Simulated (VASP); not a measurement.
# BiSb (R3m) in VASP: single point with PBEsol

Aim: the single point of BiSb with PBEsol.

Program: VASP 6.6.1. These are calculated values, not measurements. Logs are shortened: lines on timing, memory, paths and dates and some standing lists are left out, and cuts for length are marked.

## (1) The cell of the first run

Symmetry: R3m, No. 160, trigonal system. The conventional cell has a = 4.615 Å, b = 4.615 Å, c = 12.539 Å, α = 90.00°, β = 90.00°, γ = 120.00°. Within 4.0 Å of Sb (site symmetry 3m) lie 6 Bi at 2.97 to 3.91 Å. Within 4.0 Å of Bi (site symmetry 3m) lie 6 Sb at 2.97 to 3.91 Å.

## (2) Single point, PBEsol (strained and its atoms moved)

The input, INCAR:

```
SYSTEM = BiSb
ALGO = Normal ; EDIFF = 1E-6
ENCUT = 520 ; GGA = PS
ISIF = 2 ; ISMEAR = 0
LASPH = .True. ; LCHARG = .True.
LELF = .True. ; LREAL = .False.
LVHAR = .True. ; LWAVE = .False.
NBANDS = 17 ; NELM = 60
PREC = Accurate ; SIGMA = 0.05
```

The input, KPOINTS:

```
k-points
0
Gamma
  12 12 12
  0 0 0
```

The input, POSCAR:

```
BiSb
1.0
    2.3074663770      1.3322163339      4.1797107669
   -2.3074663770      1.3322163339      4.1797107669
    0.0000000000     -2.6644326677      4.1797107669
Sb Bi
1 1
Direct
    0.7806093031      0.7806093031      0.7806093031
    0.2193893469      0.2193893469      0.2193893469
```

Potentials or basis: VASP PAW PBE potentials, release 64 (Sb, Bi_d).

Started as:

```console
$ cat potpaw_PBE.64/Sb/POTCAR potpaw_PBE.64/Bi_d/POTCAR > POTCAR
$ mpirun -np 1 vasp_std > vasp.out
```

OUTCAR:

```text
SYSTEM = BiSb
   EDIFF = 1E-6
   ENCUT = 520
   GGA = PS
   ISIF = 2
   ISMEAR = 0
   LASPH = .True.
   LREAL = .False.
   NELM = 60
   PREC = Accurate

 ion  position               nearest neighbor table
   1  0.781  0.781  0.781-   2 2.97   2 2.97   2 2.97
   2  0.219  0.219  0.219-   1 2.97   1 2.97   1 2.97

  LATTYP: Found a trigonal (rhomboedric) cell.
 ALAT       =     4.9567311341
 COS(alpha) =     0.5665789160

  Lattice vectors:

 A1 = (   2.3074663770,   1.3322163339,   4.1797107669)
 A2 = (  -2.3074663770,   1.3322163339,   4.1797107669)
 A3 = (   0.0000000000,  -2.6644326677,   4.1797107669)

Analysis of symmetry for initial positions (statically):
=====================================================================
 Subroutine PRICEL returns:
 Original cell was already a primitive cell.

 Routine SETGRP: Setting up the symmetry group for a
 trigonal (rhombohedral) supercell.

 Subroutine GETGRP returns: Found  6 space group operations
 (whereof  6 operations were pure point group operations)
 out of a pool of 12 trial point group operations.

The static configuration has the point symmetry C_3v.

Analysis of symmetry for dynamics (positions and initial velocities):
=====================================================================
 Subroutine PRICEL returns:
 Original cell was already a primitive cell.

 Routine SETGRP: Setting up the symmetry group for a
 trigonal (rhombohedral) supercell.

 Subroutine GETGRP returns: Found  6 space group operations
 (whereof  6 operations were pure point group operations)
 out of a pool of 12 trial point group operations.

The dynamic configuration has the point symmetry C_3v.

 Subroutine INISYM returns: Found  6 space group operations
 (whereof  6 operations are pure point group operations),
 and found     1 'primitive' translations

----------------------------------------------------------------------------------------

                                     Primitive cell

  volume of cell :      77.0917

  direct lattice vectors                    reciprocal lattice vectors
     2.307466377  1.332216334  4.179710767     0.216687881  0.125104807  0.079750335
    -2.307466377  1.332216334  4.179710767    -0.216687881  0.125104807  0.079750335
     0.000000000 -2.664432668  4.179710767     0.000000000 -0.250209613  0.079750335

  length of vectors
     4.956731134  4.956731134  4.956731134     0.262611817  0.262611817  0.262611817

  position of ions in fractional coordinates (direct lattice)
     0.780609303  0.780609303  0.780609303
     0.219389347  0.219389347  0.219389347

  ion indices of the primitive-cell ions
   primitive index   ion index
                 1           1
                 2           2

----------------------------------------------------------------------------------------

 KPOINTS: k-points

Automatic generation of k-mesh.
 Grid dimensions read from file:
 generate k-points for:   12   12   12

 Generating k-lattice:

  Cartesian coordinates                     Fractional coordinates (reciprocal lattice)
     0.018057323  0.010425401  0.006645861     0.083333333  0.000000000  0.000000000
    -0.018057323  0.010425401  0.006645861     0.000000000  0.083333333  0.000000000
     0.000000000 -0.020850801  0.006645861    -0.000000000 -0.000000000  0.083333333

  Length of vectors
     0.021884318  0.021884318  0.021884318

  Shift w.r.t. Gamma in fractional coordinates (k-lattice)
     0.000000000  0.000000000  0.000000000

 Subroutine IBZKPT returns following result:
 ===========================================

 Found    189 irreducible k-points:

 Following reciprocal coordinates:
            Coordinates               Weight
  0.000000  0.000000  0.000000      1.000000
  0.083333  0.000000  0.000000      6.000000
  0.166667 -0.000000  0.000000      6.000000
  0.250000  0.000000  0.000000      6.000000
  0.333333 -0.000000  0.000000      6.000000
  0.416667  0.000000 -0.000000      6.000000
[... 16 lines left out ...]
  0.500000  0.166667  0.000000     12.000000
 -0.416667  0.166667 -0.000000     12.000000
 [... further k-points ...]
   k-points           NKPTS =    189   k-points in BZ     NKDIM =    189   number of bands    NBANDS=     17
   number of dos      NEDOS =    301   number of ions     NIONS =      2
   total plane-waves  NPLWV =  64000
   dimension x,y,z NGX =    40 NGY =   40 NGZ =   40
   dimension x,y,z NGXF=    80 NGYF=   80 NGZF=   80
   ions per type =               1   1
   NGX,Y,Z   is equivalent  to a cutoff of  13.42, 13.42, 13.42 a.u.
   NGXF,Y,Z  is equivalent  to a cutoff of  26.83, 26.83, 26.83 a.u.
 SYSTEM =  BiSb
   PREC   = accura    normal or accurate (medium, high low for compatibility)
   ISTART =      0    job   : 0-new  1-cont  2-samecut
   ICHARG =      2    charge: 1-file 2-atom 10-const
   ISPIN  =      1    spin polarized calculation?
   LNONCOLLINEAR =      F non collinear calculations
   LSORBIT =      F    spin-orbit coupling
   LASPH  =      T    aspherical Exc in radial PAW
   ENCUT  =  520.0 eV  38.22 Ry    6.18 a.u.   9.22  9.22  9.22*2*pi/ulx,y,z
   NELM   =     60;   NELMIN=  2; NELMDL= -5     # of ELM steps
   EDIFF  = 0.1E-05   stopping-criterion for ELM
   LREAL  =      F    real-space projection
   EDIFFG = 0.1E-04   stopping-criterion for IOM
   NSW    =      0    number of steps for IOM
   IBRION =     -1    ionic relax: 0-MD 1-quasi-New 2-CG
   NFREE  =      0    steps in history (QN), initial steepest desc. (CG)
   ISIF   =      2    stress and relaxation
   ISYM   =      2    0-nonsym 1-usesym 2-fastsym
   POTIM  = 0.5000    time-step for ionic-motion
   TEBEG  =    0.0;   TEEND  =   0.0 temperature during run
   PSTRESS=    0.0 pullay stress
   NELECT =      20.0000    total number of electrons
   NUPDOWN=      -1.0000    fix difference up-down
   EMIN   =  10.00;   EMAX   =-10.00  energy-range for DOS
   EFERMI =   0.00;   METHOD = LEGACY
   ISMEAR =     0;   SIGMA  =   0.05  broadening in eV -4-tet -1-fermi 0-gaus
   EFERMI_NEDOS =   21; number of points for ismear=-14 and -15
   IALGO  =     38    algorithm
   IMIX   =      4    mixing-type and parameters
     AMIX     =   0.40;   BMIX     =  1.00
     AMIX_MAG =   1.60;   BMIX_MAG =  1.00
  volume/ion in A,a.u.               =      38.55       260.12
  Fermi-wavevector in a.u.,A,eV,Ry     =   1.044116  1.973094 14.832789  1.090179
  Thomas-Fermi vector in A             =   2.178855
   LORBIT       =      0    0 simple, 1 ext, 2 COOP (PROOUT), +10 PAW based schemes
   GGA     = PS    functional components
   LHFCALC =     F    Hartree Fock is set to
   AEXX    =    0.0000 exact exchange contribution
   IVDW    =     0    specifies the selected vdW correction
   LEPSILON=     F    determine dielectric tensor
   LRPA    =     F    only Hartree local field effects (RPA)
 non-spin polarized calculation
 Gauss-broadening in eV      SIGMA  =   0.05
  energy-cutoff  :      520.00
  volume of cell :       77.09
 maximum number of plane-waves:      2106
 NGX is ok and might be reduce to    40
   NGX = 19   NGY = 19   NGZ = 19

 number of electron      20.0000002 magnetization

 Free energy of the ion-electron system (eV)
  ---------------------------------------------------
  ext. energy  EPLUGINS =         0.00000000
  ---------------------------------------------------
  free energy    TOTEN  =        -8.58891492 eV

  energy without entropy =       -8.58871401  energy(sigma->0) =       -8.58881446

 E-fermi :   4.7972     XC(G=0):  -8.8987

 val. band max:        4.7733436331   @ k =   0.4167   0.2500   0.1667
 cond. band min:       4.8605293984   @ k =   0.4167   0.0000  -0.0000
 fundamental gap:      0.0871857652
 Fermi energy:         4.7971657337

 k-point     1 :       0.0000    0.0000    0.0000
  band No.  band energies     occupation
      1     -17.9599      2.00000
      2     -17.9599      2.00000
      3     -17.9351      2.00000
      4     -17.9351      2.00000
      5     -17.9339      2.00000
      6      -7.5258      2.00000
[... 9 lines left out ...]
     16      10.7582      0.00000
     17      11.1973      0.00000

 k-point     2 :       0.0833    0.0000    0.0000
  band No.  band energies     occupation
      1     -17.9602      2.00000
      2     -17.9594      2.00000
      3     -17.9353      2.00000
      4     -17.9351      2.00000
      5     -17.9335      2.00000
      6      -7.4694      2.00000
[... 9 lines left out ...]
     16      10.7077      0.00000
     17      11.3025      0.00000

 k-point     3 :       0.1667   -0.0000    0.0000
  band No.  band energies     occupation
      1     -17.9613      2.00000
      2     -17.9583      2.00000
      3     -17.9355      2.00000
      4     -17.9352      2.00000
      5     -17.9323      2.00000
      6      -7.3033      2.00000
[... 9 lines left out ...]
     16      10.6689      0.00000
     17      12.2188      0.00000

 k-point     4 :       0.2500    0.0000    0.0000
  band No.  band energies     occupation
      1     -17.9627      2.00000
      2     -17.9568      2.00000
      3     -17.9359      2.00000
      4     -17.9351      2.00000
      5     -17.9307      2.00000
      6      -7.0384      2.00000
[... 9 lines left out ...]
     16      11.0247      0.00000
     17      13.4327      0.00000

 k-point     5 :       0.3333   -0.0000    0.0000
  band No.  band energies     occupation
      1     -17.9641      2.00000
      2     -17.9555      2.00000
      3     -17.9362      2.00000
      4     -17.9349      2.00000
      5     -17.9292      2.00000
      6      -6.7022      2.00000
[... 9 lines left out ...]
     16      11.7132      0.00000
     17      14.2621      0.00000

 k-point     6 :       0.4167    0.0000   -0.0000
  band No.  band energies     occupation
      1     -17.9652      2.00000
      2     -17.9546      2.00000
      3     -17.9364      2.00000
      4     -17.9347      2.00000
      5     -17.9280      2.00000
      6      -6.3659      2.00000
[... 9 lines left out ...]
     16      12.6167      0.00000
     17      13.5306      0.00000

 k-point     7 :       0.5000    0.0000    0.0000
  band No.  band energies     occupation
      1     -17.9656      2.00000
      2     -17.9543      2.00000
      3     -17.9364      2.00000
      4     -17.9346      2.00000
      5     -17.9276      2.00000
      6      -6.2033      2.00000
[... 9 lines left out ...]
     16      13.0968      0.00000
     17      13.1831      0.00000

 k-point     8 :       0.0833    0.0833    0.0000
  band No.  band energies     occupation
      1     -17.9603      2.00000
      2     -17.9594      2.00000
      3     -17.9354      2.00000
      4     -17.9350      2.00000
      5     -17.9334      2.00000
      6      -7.4594      2.00000
[... 9 lines left out ...]
     16      10.9044      0.00000
     17      11.1397      0.00000
[... 203 lines left out ...]
      1     -17.9617      2.00000
      2     -17.9581      2.00000
      3     -17.9360      2.00000
      4     -17.9345      2.00000
      5     -17.9321      2.00000
      6      -7.2664      2.00000
[... 9 lines left out ...]
     16      11.3048      0.00000
     17      11.4317      0.00000

 k-point    20 :       0.2500    0.1667    0.0000
  band No.  band energies     occupation
      1     -17.9626      2.00000
      2     -17.9573      2.00000
      3     -17.9363      2.00000
      4     -17.9343      2.00000
      5     -17.9310      2.00000
      6      -7.0906      2.00000
[... 9 lines left out ...]
     16      11.6916      0.00000
     17      12.1784      0.00000

 k-point    21 :       0.3333    0.1667    0.0000
  band No.  band energies     occupation
      1     -17.9634      2.00000
      2     -17.9565      2.00000
      3     -17.9365      2.00000
      4     -17.9343      2.00000
      5     -17.9296      2.00000
      6      -6.8254      2.00000
[... 9 lines left out ...]
     16      12.0689      0.00000
     17      13.2330      0.00000

 k-point    22 :       0.4167    0.1667    0.0000
  band No.  band energies     occupation
      1     -17.9641      2.00000
      2     -17.9558      2.00000
      3     -17.9364      2.00000
      4     -17.9344      2.00000
      5     -17.9284      2.00000
      6      -6.5034      2.00000
[... 9 lines left out ...]
     16      12.8966      0.00000
     17      13.5759      0.00000

 k-point    23 :       0.5000    0.1667    0.0000
  band No.  band energies     occupation
      1     -17.9647      2.00000
      2     -17.9553      2.00000
      3     -17.9362      2.00000
      4     -17.9347      2.00000
      5     -17.9276      2.00000
      6      -6.2051      2.00000
[... 9 lines left out ...]
     16      13.1011      0.00000
     17      13.4237      0.00000

 k-point    24 :      -0.4167    0.1667   -0.0000
  band No.  band energies     occupation
      1     -17.9648      2.00000
      2     -17.9550      2.00000
      3     -17.9361      2.00000
      4     -17.9349      2.00000
      5     -17.9274      2.00000
      6      -6.1019      2.00000
[... 9 lines left out ...]
     16      12.2586      0.00000
     17      14.1435      0.00000

 [... further k-points ...]
[... 5 lines left out ...]
  --------------------------------------------------------------------------------------
  -------------------------------------------------------------------------------------
  Total       -1.3207554     -1.3207554     -0.6473692     -0.0000000     -0.0000000      0.0000000
  in kB      -27.4489264    -27.4489264    -13.4541105     -0.0000000     -0.0000000      0.0000000
  external PRESSURE =     -22.7839878 kB  Pullay stress =       0.0000000 kB

 VOLUME and BASIS-vectors are now :
 -----------------------------------------------------------------------------
  energy-cutoff  :      520.00
  volume of cell :       77.09
      direct lattice vectors                 reciprocal lattice vectors
     2.307466377  1.332216334  4.179710767     0.216687881  0.125104807  0.079750335
    -2.307466377  1.332216334  4.179710767    -0.216687881  0.125104807  0.079750335
     0.000000000 -2.664432668  4.179710767     0.000000000 -0.250209613  0.079750335

 POSITION                                       TOTAL-FORCE (eV/Angst)
 -----------------------------------------------------------------------------------
      0.00000      0.00000      9.78816         0.000000     -0.000000     -0.846854
      0.00000      0.00000      2.75095         0.000000      0.000000      0.846854
 -----------------------------------------------------------------------------------
    total drift:                                0.000000     -0.000000     -0.001772

  FREE ENERGIE OF THE ION-ELECTRON SYSTEM (eV)
  ---------------------------------------------------
  free  energy   TOTEN  =        -8.5889149210 eV

  energy  without entropy=       -8.5887140085  energy(sigma->0) =       -8.58881446
```

Wall time 4.6 min (1 thread of Intel Xeon Platinum 8259CL at 2.50GHz (Skylake/Cascade Lake), shared host); peak memory 0.42 GiB.

Results:

* Free energy: -8.5889 eV
* Pressure: -2.3 GPa
* Largest force: 0.847 eV/Å
* Band gap on the k mesh: zero (bands 10 and 11 overlap by 0.05 eV)

Forces in eV/Å, atoms in the order of the input:
```
Sb   0.000  0.000 -0.847
Bi   0.000  0.000  0.847
```

Stress tensor (GPa, compression positive):
```
-2.74  0.00  0.00
 0.00 -2.74  0.00
 0.00  0.00 -1.35
```

Levels at points of the mesh, in eV from the Fermi level:
| k point | band 6 | band 7 | band 8 | band 9 | band 10 | band 11 | band 12 | band 13 | band 14 | band 15 |
| --- | --- | --- | --- | --- | --- | --- | --- | --- | --- | --- |
| (0.00, 0.00, 0.00) | -12.32 | -6.41 | -1.49 | -1.49 | -0.95 | 1.00 | 2.39 | 2.39 | 5.75 | 5.96 |
| (0.50, 0.00, 0.00) | -11.00 | -8.97 | -2.09 | -1.85 | -0.39 | -0.08 | 1.40 | 1.97 | 6.91 | 7.92 |
| (0.50, 0.50, 0.00) | -10.94 | -8.46 | -3.88 | -2.89 | -2.34 | 1.45 | 4.48 | 5.78 | 5.80 | 8.16 |
| (0.50, 0.50, 0.50) | -11.78 | -7.87 | -1.45 | -1.30 | -1.30 | 1.08 | 1.08 | 1.44 | 5.99 | 8.52 |

Caveat: the cell differs from its parent crystal (strained and its atoms moved); the PAW data sets were made with another functional, which shifts forces and pressure a little; spin-orbit coupling is left out, which moves the levels of the heavy elements.

The gap in the log of VASP goes by the Fermi energy; the results here count the filled bands.